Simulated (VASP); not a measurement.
# Cs2ScAgCl6 (Fm-3m) in VASP: a series of runs

Runs on Cs2ScAgCl6. Level: PBEsol. Tasks: single point.

Everything below comes from runs of VASP 6.6.1. Logs are shortened: lines on timing, memory, paths and dates and some standing lists are left out, and cuts for length are marked.

## 1. The crystal as given

Symmetry: Fm-3m, No. 225, cubic system. Conventional cell: a = 10.602 Å, b = 10.602 Å, c = 10.602 Å, α = 90.00°, β = 90.00°, γ = 90.00°. Cs (site symmetry -43m) has 12 Cl at 3.75 Å as nearest neighbours. Sc (site symmetry m-3m) has 6 Cl at 2.51 Å as nearest neighbours. Around Ag (site symmetry m-3m) lie 6 Cl at 2.79 Å. Around Cl (site symmetry 4mm) lie 1 Sc at 2.51 Å and 1 Ag at 2.79 Å.

The cell comes from a database or a generator and needn't be the stable form of this composition.

## 2. Single point, PBEsol

File INCAR:

```
PREC     = Accurate       # precision mode
ENCUT    = 520            # plane-wave cutoff, eV
EDIFF    = 1E-6           # SCF threshold, eV
ISMEAR   = 0              # smearing method
SIGMA    = 0.01           # smearing width, eV
LREAL    = False          # projectors in reciprocal space
LASPH    = True           # aspherical terms in the spheres
NELM     = 60             # most SCF steps
ALGO     = Normal         # electronic algorithm
ISIF     = 2              # what is computed and relaxed
LWAVE    = False          # write WAVECAR
LCHARG   = True           # write CHGCAR
GGA      = PS             # functional
LELF     = True           # ELF
LVHAR    = True         
NBANDS   = 52             # bands
```

File KPOINTS:

```
Automatic mesh
0
Gamma
  3 3 3
```

File POSCAR:

```
Cs2ScAgCl6
1.0
    0.0000000000      5.3007670000      5.3007670000
    5.3007670000      0.0000000000      5.3007670000
    5.3007670000      5.3007670000      0.0000000000
Cs Sc Ag Cl
2 1 1 6
Direct
    0.7500000000      0.7500000000      0.7500000000
    0.2500000000      0.2500000000      0.2500000000
    0.0000000000      0.0000000000      0.0000000000
    0.5000000000      0.5000000000      0.5000000000
    0.7630470000      0.2369530000      0.2369530000
    0.2369530000      0.2369530000      0.7630470000
    0.2369530000      0.7630470000      0.7630470000
    0.2369530000      0.7630470000      0.2369530000
    0.7630470000      0.2369530000      0.7630470000
    0.7630470000      0.7630470000      0.2369530000
```

Potentials or basis: VASP PAW PBE potentials, release 64 (Cs_sv, Sc_sv, Ag, Cl).

Launch:

```bash
$ cat potpaw_PBE.64/Cs_sv/POTCAR potpaw_PBE.64/Sc_sv/POTCAR potpaw_PBE.64/Ag/POTCAR potpaw_PBE.64/Cl/POTCAR > POTCAR
$ mpirun -np 1 vasp_std > vasp.out
```

OUTCAR:

```text
PREC = Accurate
   ENCUT = 520
   EDIFF = 1E-6
   ISMEAR = 0
   LREAL = False
   LASPH = True
   NELM = 60
   ISIF = 2
   GGA = PS

 ion  position               nearest neighbor table
   1  0.750  0.750  0.750-
   2  0.250  0.250  0.250-
   3  0.000  0.000  0.000-   5 2.51   6 2.51   7 2.51   8 2.51   9 2.51  10 2.51
   4  0.500  0.500  0.500-   5 2.79   6 2.79   7 2.79   8 2.79   9 2.79  10 2.79
   5  0.763  0.237  0.237-   3 2.51   4 2.79
   6  0.237  0.237  0.763-   3 2.51   4 2.79
   7  0.237  0.763  0.763-   3 2.51   4 2.79
   8  0.237  0.763  0.237-   3 2.51   4 2.79
   9  0.763  0.237  0.763-   3 2.51   4 2.79
  10  0.763  0.763  0.237-   3 2.51   4 2.79

  LATTYP: Found a face centered cubic cell.
 ALAT       =    10.6015340000

  Lattice vectors:

 A1 = (   0.0000000000,   5.3007670000,   5.3007670000)
 A2 = (   5.3007670000,   0.0000000000,   5.3007670000)
 A3 = (   5.3007670000,   5.3007670000,   0.0000000000)

Analysis of symmetry for initial positions (statically):
=====================================================================
 Subroutine PRICEL returns:
 Original cell was already a primitive cell.

 Routine SETGRP: Setting up the symmetry group for a
 face centered cubic supercell.

 Subroutine GETGRP returns: Found 48 space group operations
 (whereof 48 operations were pure point group operations)
 out of a pool of 48 trial point group operations.

The static configuration has the point symmetry O_h .

Analysis of symmetry for dynamics (positions and initial velocities):
=====================================================================
 Subroutine PRICEL returns:
 Original cell was already a primitive cell.

 Routine SETGRP: Setting up the symmetry group for a
 face centered cubic supercell.

 Subroutine GETGRP returns: Found 48 space group operations
 (whereof 48 operations were pure point group operations)
 out of a pool of 48 trial point group operations.

The dynamic configuration has the point symmetry O_h .

 Subroutine INISYM returns: Found 48 space group operations
 (whereof 48 operations are pure point group operations),
 and found     1 'primitive' translations

----------------------------------------------------------------------------------------

                                     Primitive cell

  volume of cell :     297.8833

  direct lattice vectors                    reciprocal lattice vectors
     0.000000000  5.300767000  5.300767000    -0.094325972  0.094325972  0.094325972
     5.300767000  0.000000000  5.300767000     0.094325972 -0.094325972  0.094325972
     5.300767000  5.300767000  0.000000000     0.094325972  0.094325972 -0.094325972

  length of vectors
     7.496416582  7.496416582  7.496416582     0.163377376  0.163377376  0.163377376

  position of ions in fractional coordinates (direct lattice)
     0.750000000  0.750000000  0.750000000
     0.250000000  0.250000000  0.250000000
     0.000000000  0.000000000  0.000000000
     0.500000000  0.500000000  0.500000000
     0.763047000  0.236953000  0.236953000
     0.236953000  0.236953000  0.763047000
     0.236953000  0.763047000  0.763047000
     0.236953000  0.763047000  0.236953000
     0.763047000  0.236953000  0.763047000
     0.763047000  0.763047000  0.236953000

  ion indices of the primitive-cell ions
   primitive index   ion index
                 1           1
                 2           2
                 3           3
                 4           4
                 5           5
                 6           6
                 7           7
                 8           8
                 9           9
                10          10

----------------------------------------------------------------------------------------

 KPOINTS: Automatic mesh

Automatic generation of k-mesh.
 Grid dimensions read from file:
 generate k-points for:    3    3    3

 Generating k-lattice:

  Cartesian coordinates                     Fractional coordinates (reciprocal lattice)
    -0.031441991  0.031441991  0.031441991     0.333333333  0.000000000  0.000000000
     0.031441991 -0.031441991  0.031441991     0.000000000  0.333333333  0.000000000
     0.031441991  0.031441991 -0.031441991     0.000000000  0.000000000  0.333333333

  Length of vectors
     0.054459125  0.054459125  0.054459125

  Shift w.r.t. Gamma in fractional coordinates (k-lattice)
     0.000000000  0.000000000  0.000000000

 Subroutine IBZKPT returns following result:
 ===========================================

 Found      4 irreducible k-points:

 Following reciprocal coordinates:
            Coordinates               Weight
  0.000000  0.000000  0.000000      1.000000
  0.333333  0.000000  0.000000      8.000000
  0.333333  0.333333  0.000000      6.000000
 -0.333333  0.333333  0.000000     12.000000
   k-points           NKPTS =      4   k-points in BZ     NKDIM =      4   number of bands    NBANDS=     52
   number of dos      NEDOS =    301   number of ions     NIONS =     10
   total plane-waves  NPLWV = 175616
   dimension x,y,z NGX =    56 NGY =   56 NGZ =   56
   dimension x,y,z NGXF=   112 NGYF=  112 NGZF=  112
   ions per type =               2   1   1   6
   NGX,Y,Z   is equivalent  to a cutoff of  12.42, 12.42, 12.42 a.u.
   NGXF,Y,Z  is equivalent  to a cutoff of  24.84, 24.84, 24.84 a.u.
 SYSTEM =  unknown system
   PREC   = accura    normal or accurate (medium, high low for compatibility)
   ISTART =      0    job   : 0-new  1-cont  2-samecut
   ICHARG =      2    charge: 1-file 2-atom 10-const
   ISPIN  =      1    spin polarized calculation?
   LNONCOLLINEAR =      F non collinear calculations
   LSORBIT =      F    spin-orbit coupling
   LASPH  =      T    aspherical Exc in radial PAW
   ENCUT  =  520.0 eV  38.22 Ry    6.18 a.u.  13.94 13.94 13.94*2*pi/ulx,y,z
   NELM   =     60;   NELMIN=  2; NELMDL= -5     # of ELM steps
   EDIFF  = 0.1E-05   stopping-criterion for ELM
   LREAL  =      F    real-space projection
   EDIFFG = 0.1E-04   stopping-criterion for IOM
   NSW    =      0    number of steps for IOM
   IBRION =     -1    ionic relax: 0-MD 1-quasi-New 2-CG
   NFREE  =      0    steps in history (QN), initial steepest desc. (CG)
   ISIF   =      2    stress and relaxation
   ISYM   =      2    0-nonsym 1-usesym 2-fastsym
   POTIM  = 0.5000    time-step for ionic-motion
   TEBEG  =    0.0;   TEEND  =   0.0 temperature during run
   PSTRESS=    0.0 pullay stress
   NELECT =      82.0000    total number of electrons
   NUPDOWN=      -1.0000    fix difference up-down
   EMIN   =  10.00;   EMAX   =-10.00  energy-range for DOS
   EFERMI =   0.00;   METHOD = LEGACY
   ISMEAR =     0;   SIGMA  =   0.01  broadening in eV -4-tet -1-fermi 0-gaus
   EFERMI_NEDOS =   21; number of points for ismear=-14 and -15
   IALGO  =     38    algorithm
   IMIX   =      4    mixing-type and parameters
     AMIX     =   0.40;   BMIX     =  1.00
     AMIX_MAG =   1.60;   BMIX_MAG =  1.00
  volume/ion in A,a.u.               =      29.79       201.02
  Fermi-wavevector in a.u.,A,eV,Ry     =   1.064954  2.012471 15.430727  1.134126
  Thomas-Fermi vector in A             =   2.200489
   LORBIT       =      0    0 simple, 1 ext, 2 COOP (PROOUT), +10 PAW based schemes
   GGA     = PS    functional components
   LHFCALC =     F    Hartree Fock is set to
   AEXX    =    0.0000 exact exchange contribution
   IVDW    =     0    specifies the selected vdW correction
   LEPSILON=     F    determine dielectric tensor
   LRPA    =     F    only Hartree local field effects (RPA)
 non-spin polarized calculation
 Gauss-broadening in eV      SIGMA  =   0.01
  energy-cutoff  :      520.00
  volume of cell :      297.88
 maximum number of plane-waves:      8036
   NGX = 27   NGY = 27   NGZ = 27

 number of electron      82.0000011 magnetization

 Free energy of the ion-electron system (eV)
  ---------------------------------------------------
  ext. energy  EPLUGINS =         0.00000000
  ---------------------------------------------------
  free energy    TOTEN  =       -41.60797129 eV

  energy without entropy =      -41.60797129  energy(sigma->0) =      -41.60797129

 E-fermi :   0.4110     XC(G=0):  -8.5673

 val. band max:        0.2516946033   @ k =   0.3333   0.0000   0.0000
 cond. band min:       3.6662550054   @ k =   0.3333   0.3333   0.0000
 fundamental gap:      3.4145604021
 Fermi energy:         0.4110039266

 k-point     1 :       0.0000    0.0000    0.0000
  band No.  band energies     occupation
      1     -48.2903      2.00000
      2     -26.9884      2.00000
      3     -26.9884      2.00000
      4     -26.9884      2.00000
      5     -19.1031      2.00000
      6     -19.0876      2.00000
[... 44 lines left out ...]
     51       6.3558      0.00000
     52       6.3558      0.00000

 k-point     2 :       0.3333    0.0000    0.0000
  band No.  band energies     occupation
      1     -48.2903      2.00000
      2     -26.9884      2.00000
      3     -26.9884      2.00000
      4     -26.9884      2.00000
      5     -19.0985      2.00000
      6     -19.0908      2.00000
[... 44 lines left out ...]
     51       6.9454      0.00000
     52       7.2295      0.00000

 k-point     3 :       0.3333    0.3333    0.0000
  band No.  band energies     occupation
      1     -48.2903      2.00000
      2     -26.9884      2.00000
      3     -26.9884      2.00000
      4     -26.9884      2.00000
      5     -19.0982      2.00000
      6     -19.0906      2.00000
[... 44 lines left out ...]
     51       7.3995      0.00000
     52       7.4323      0.00000

 k-point     4 :      -0.3333    0.3333    0.0000
  band No.  band energies     occupation
      1     -48.2903      2.00000
      2     -26.9884      2.00000
      3     -26.9884      2.00000
      4     -26.9884      2.00000
      5     -19.0942      2.00000
      6     -19.0941      2.00000
[... 44 lines left out ...]
     51       7.6401      0.00000
     52       7.8441      0.00000

------------------------ aborting loop because EDIFF is reached ----------------------------------------

  FORCE on cell =-STRESS in cart. coord.  units (eV):
  Direction    XX          YY          ZZ          XY          YZ          ZX
  --------------------------------------------------------------------------------------
  -------------------------------------------------------------------------------------
  Total       -3.7711987     -3.7711987     -3.7711987     -0.0000000     -0.0000000     -0.0000000
  in kB      -20.2835450    -20.2835450    -20.2835450     -0.0000000     -0.0000000     -0.0000000
  external PRESSURE =     -20.2835450 kB  Pullay stress =       0.0000000 kB

 VOLUME and BASIS-vectors are now :
 -----------------------------------------------------------------------------
  energy-cutoff  :      520.00
  volume of cell :      297.88
      direct lattice vectors                 reciprocal lattice vectors
     0.000000000  5.300767000  5.300767000    -0.094325972  0.094325972  0.094325972
     5.300767000  0.000000000  5.300767000     0.094325972 -0.094325972  0.094325972
     5.300767000  5.300767000  0.000000000     0.094325972  0.094325972 -0.094325972

 POSITION                                       TOTAL-FORCE (eV/Angst)
 -----------------------------------------------------------------------------------
      7.95115      7.95115      7.95115        -0.000000     -0.000000     -0.000000
      2.65038      2.65038      2.65038         0.000000      0.000000      0.000000
      0.00000      0.00000      0.00000        -0.000000      0.000000     -0.000000
      5.30077      5.30077      5.30077        -0.000000      0.000000      0.000000
      2.51207      5.30077      5.30077         0.008453      0.000000      0.000000
      5.30077      5.30077      2.51207        -0.000000      0.000000      0.008453
      8.08947      5.30077      5.30077        -0.008453      0.000000      0.000000
      5.30077      2.51207      5.30077        -0.000000      0.008453      0.000000
      5.30077      8.08947      5.30077        -0.000000     -0.008453      0.000000
      5.30077      5.30077      8.08947        -0.000000      0.000000     -0.008453
 -----------------------------------------------------------------------------------
    total drift:                               -0.000000     -0.000000      0.000000

  FREE ENERGIE OF THE ION-ELECTRON SYSTEM (eV)
  ---------------------------------------------------
  free  energy   TOTEN  =       -41.6079712909 eV

  energy  without entropy=      -41.6079712909  energy(sigma->0) =      -41.60797129
```

It took 2.1 min on 1 thread of Intel Xeon Platinum 8488C (Sapphire Rapids), shared host; peak memory 0.46 GiB.

Results:

| Item | Value |
| --- | --- |
| Free energy | -41.6080 eV |
| Pressure | -2.0 GPa |
| Largest force | 0.008 eV/Å |
| Band gap on the k mesh | 3.41 eV, indirect (least direct gap 3.42 eV) |

Forces on the atoms (eV/Å):
```
Cs   0.000  0.000  0.000
Cs   0.000  0.000  0.000
Sc   0.000  0.000  0.000
Ag   0.000  0.000  0.000
Cl   0.008  0.000  0.000
Cl   0.000  0.000  0.008
Cl  -0.008  0.000  0.000
Cl   0.000  0.008  0.000
Cl   0.000 -0.008  0.000
Cl   0.000  0.000 -0.008
```

Caveat: the PAW data sets were made with another functional, which shifts forces and pressure a little; spin-orbit coupling is left out, which moves the levels of the heavy elements; an odd mesh through Γ misses points on the zone boundary, where band edges often lie.

## 3. Single point, PBEsol

File INCAR:

```
SYSTEM = Cs2ScAgCl6
PREC     = Accurate       ! precision mode
ENCUT    = 520            ! plane-wave cutoff, eV
EDIFF    = 1E-6           ! SCF threshold, eV
ISMEAR   = 0              ! smearing method
SIGMA    = 0.01           ! smearing width, eV
LREAL    = .FALSE.        ! projectors in reciprocal space
LASPH    = .TRUE.         ! aspherical terms in the spheres
NELM     = 60             ! most SCF steps
ALGO     = Normal         ! electronic algorithm
ISIF     = 2              ! what is computed and relaxed
LWAVE    = .FALSE.        ! write WAVECAR
LCHARG   = .FALSE.        ! write CHGCAR
GGA      = PS             ! functional
NBANDS   = 52             ! bands
```

File KPOINTS:

```
Automatic mesh
0
G
  3 3 3
  0 0 0
```

POSCAR is that of step 2.

Potentials or basis: VASP PAW PBE potentials, release 64 (Cs_sv, Sc_sv, Ag, Cl).

Launch:

```bash
$ cat potpaw_PBE.64/Cs_sv/POTCAR potpaw_PBE.64/Sc_sv/POTCAR potpaw_PBE.64/Ag/POTCAR potpaw_PBE.64/Cl/POTCAR > POTCAR
$ mpirun -np 1 vasp_std > vasp.out
```

OUTCAR:

```text
SYSTEM = Cs2ScAgCl6
   PREC = Accurate
   ENCUT = 520
   EDIFF = 1E-6
   ISMEAR = 0
   LREAL = .FALSE.
   LASPH = .TRUE.
   NELM = 60
   ISIF = 2
   GGA = PS

 ion  position               nearest neighbor table
   1  0.750  0.750  0.750-
   2  0.250  0.250  0.250-
   3  0.000  0.000  0.000-   5 2.51   6 2.51   7 2.51   8 2.51   9 2.51  10 2.51
   4  0.500  0.500  0.500-   5 2.79   6 2.79   7 2.79   8 2.79   9 2.79  10 2.79
   5  0.763  0.237  0.237-   3 2.51   4 2.79
   6  0.237  0.237  0.763-   3 2.51   4 2.79
   7  0.237  0.763  0.763-   3 2.51   4 2.79
[... 417 lines left out ...]
  in kB      -20.2835450    -20.2835450    -20.2835450     -0.0000000     -0.0000000     -0.0000000
  external PRESSURE =     -20.2835450 kB  Pullay stress =       0.0000000 kB

 VOLUME and BASIS-vectors are now :
 -----------------------------------------------------------------------------
  energy-cutoff  :      520.00
  volume of cell :      297.88
      direct lattice vectors                 reciprocal lattice vectors
     0.000000000  5.300767000  5.300767000    -0.094325972  0.094325972  0.094325972
     5.300767000  0.000000000  5.300767000     0.094325972 -0.094325972  0.094325972
     5.300767000  5.300767000  0.000000000     0.094325972  0.094325972 -0.094325972

 POSITION                                       TOTAL-FORCE (eV/Angst)
 -----------------------------------------------------------------------------------
      7.95115      7.95115      7.95115        -0.000000     -0.000000     -0.000000
      2.65038      2.65038      2.65038         0.000000      0.000000      0.000000
      0.00000      0.00000      0.00000        -0.000000      0.000000     -0.000000
      5.30077      5.30077      5.30077        -0.000000      0.000000      0.000000
      2.51207      5.30077      5.30077         0.008453      0.000000      0.000000
      5.30077      5.30077      2.51207        -0.000000      0.000000      0.008453
      8.08947      5.30077      5.30077        -0.008453      0.000000      0.000000
      5.30077      2.51207      5.30077        -0.000000      0.008453      0.000000
      5.30077      8.08947      5.30077        -0.000000     -0.008453      0.000000
      5.30077      5.30077      8.08947        -0.000000      0.000000     -0.008453
 -----------------------------------------------------------------------------------
    total drift:                               -0.000000     -0.000000      0.000000

  FREE ENERGIE OF THE ION-ELECTRON SYSTEM (eV)
  ---------------------------------------------------
  free  energy   TOTEN  =       -41.6079712909 eV

  energy  without entropy=      -41.6079712909  energy(sigma->0) =      -41.60797129
```

Wall time 1.7 min (1 thread of Intel Xeon Platinum 8488C (Sapphire Rapids), shared host); peak memory 0.46 GiB.

Results:

- Free energy: -41.6080 eV
- Pressure: -2.0 GPa
- Largest force: 0.008 eV/Å
- Band gap on the k mesh: 3.41 eV, indirect (least direct gap 3.42 eV)

Forces in eV/Å, atoms in the order of the input:
```
Cs   0.000  0.000  0.000
Cs   0.000  0.000  0.000
Sc   0.000  0.000  0.000
Ag   0.000  0.000  0.000
Cl   0.008  0.000  0.000
Cl   0.000  0.000  0.008
Cl  -0.008  0.000  0.000
Cl   0.000  0.008  0.000
Cl   0.000 -0.008  0.000
Cl   0.000  0.000 -0.008
```

Levels at points of the mesh, in eV from the valence-band top:
```csv
k point,band 37,band 38,band 39,band 40,band 41,band 42,band 43,band 44,band 45,band 46
"(0.00, 0.00, 0.00)",-0.52,-0.52,-0.52,-0.38,-0.38,3.43,3.43,3.43,3.70,5.25
```

Caveat: the PAW data sets were made with another functional, which shifts forces and pressure a little; spin-orbit coupling is left out, which moves the levels of the heavy elements; an odd mesh through Γ misses points on the zone boundary, where band edges often lie.
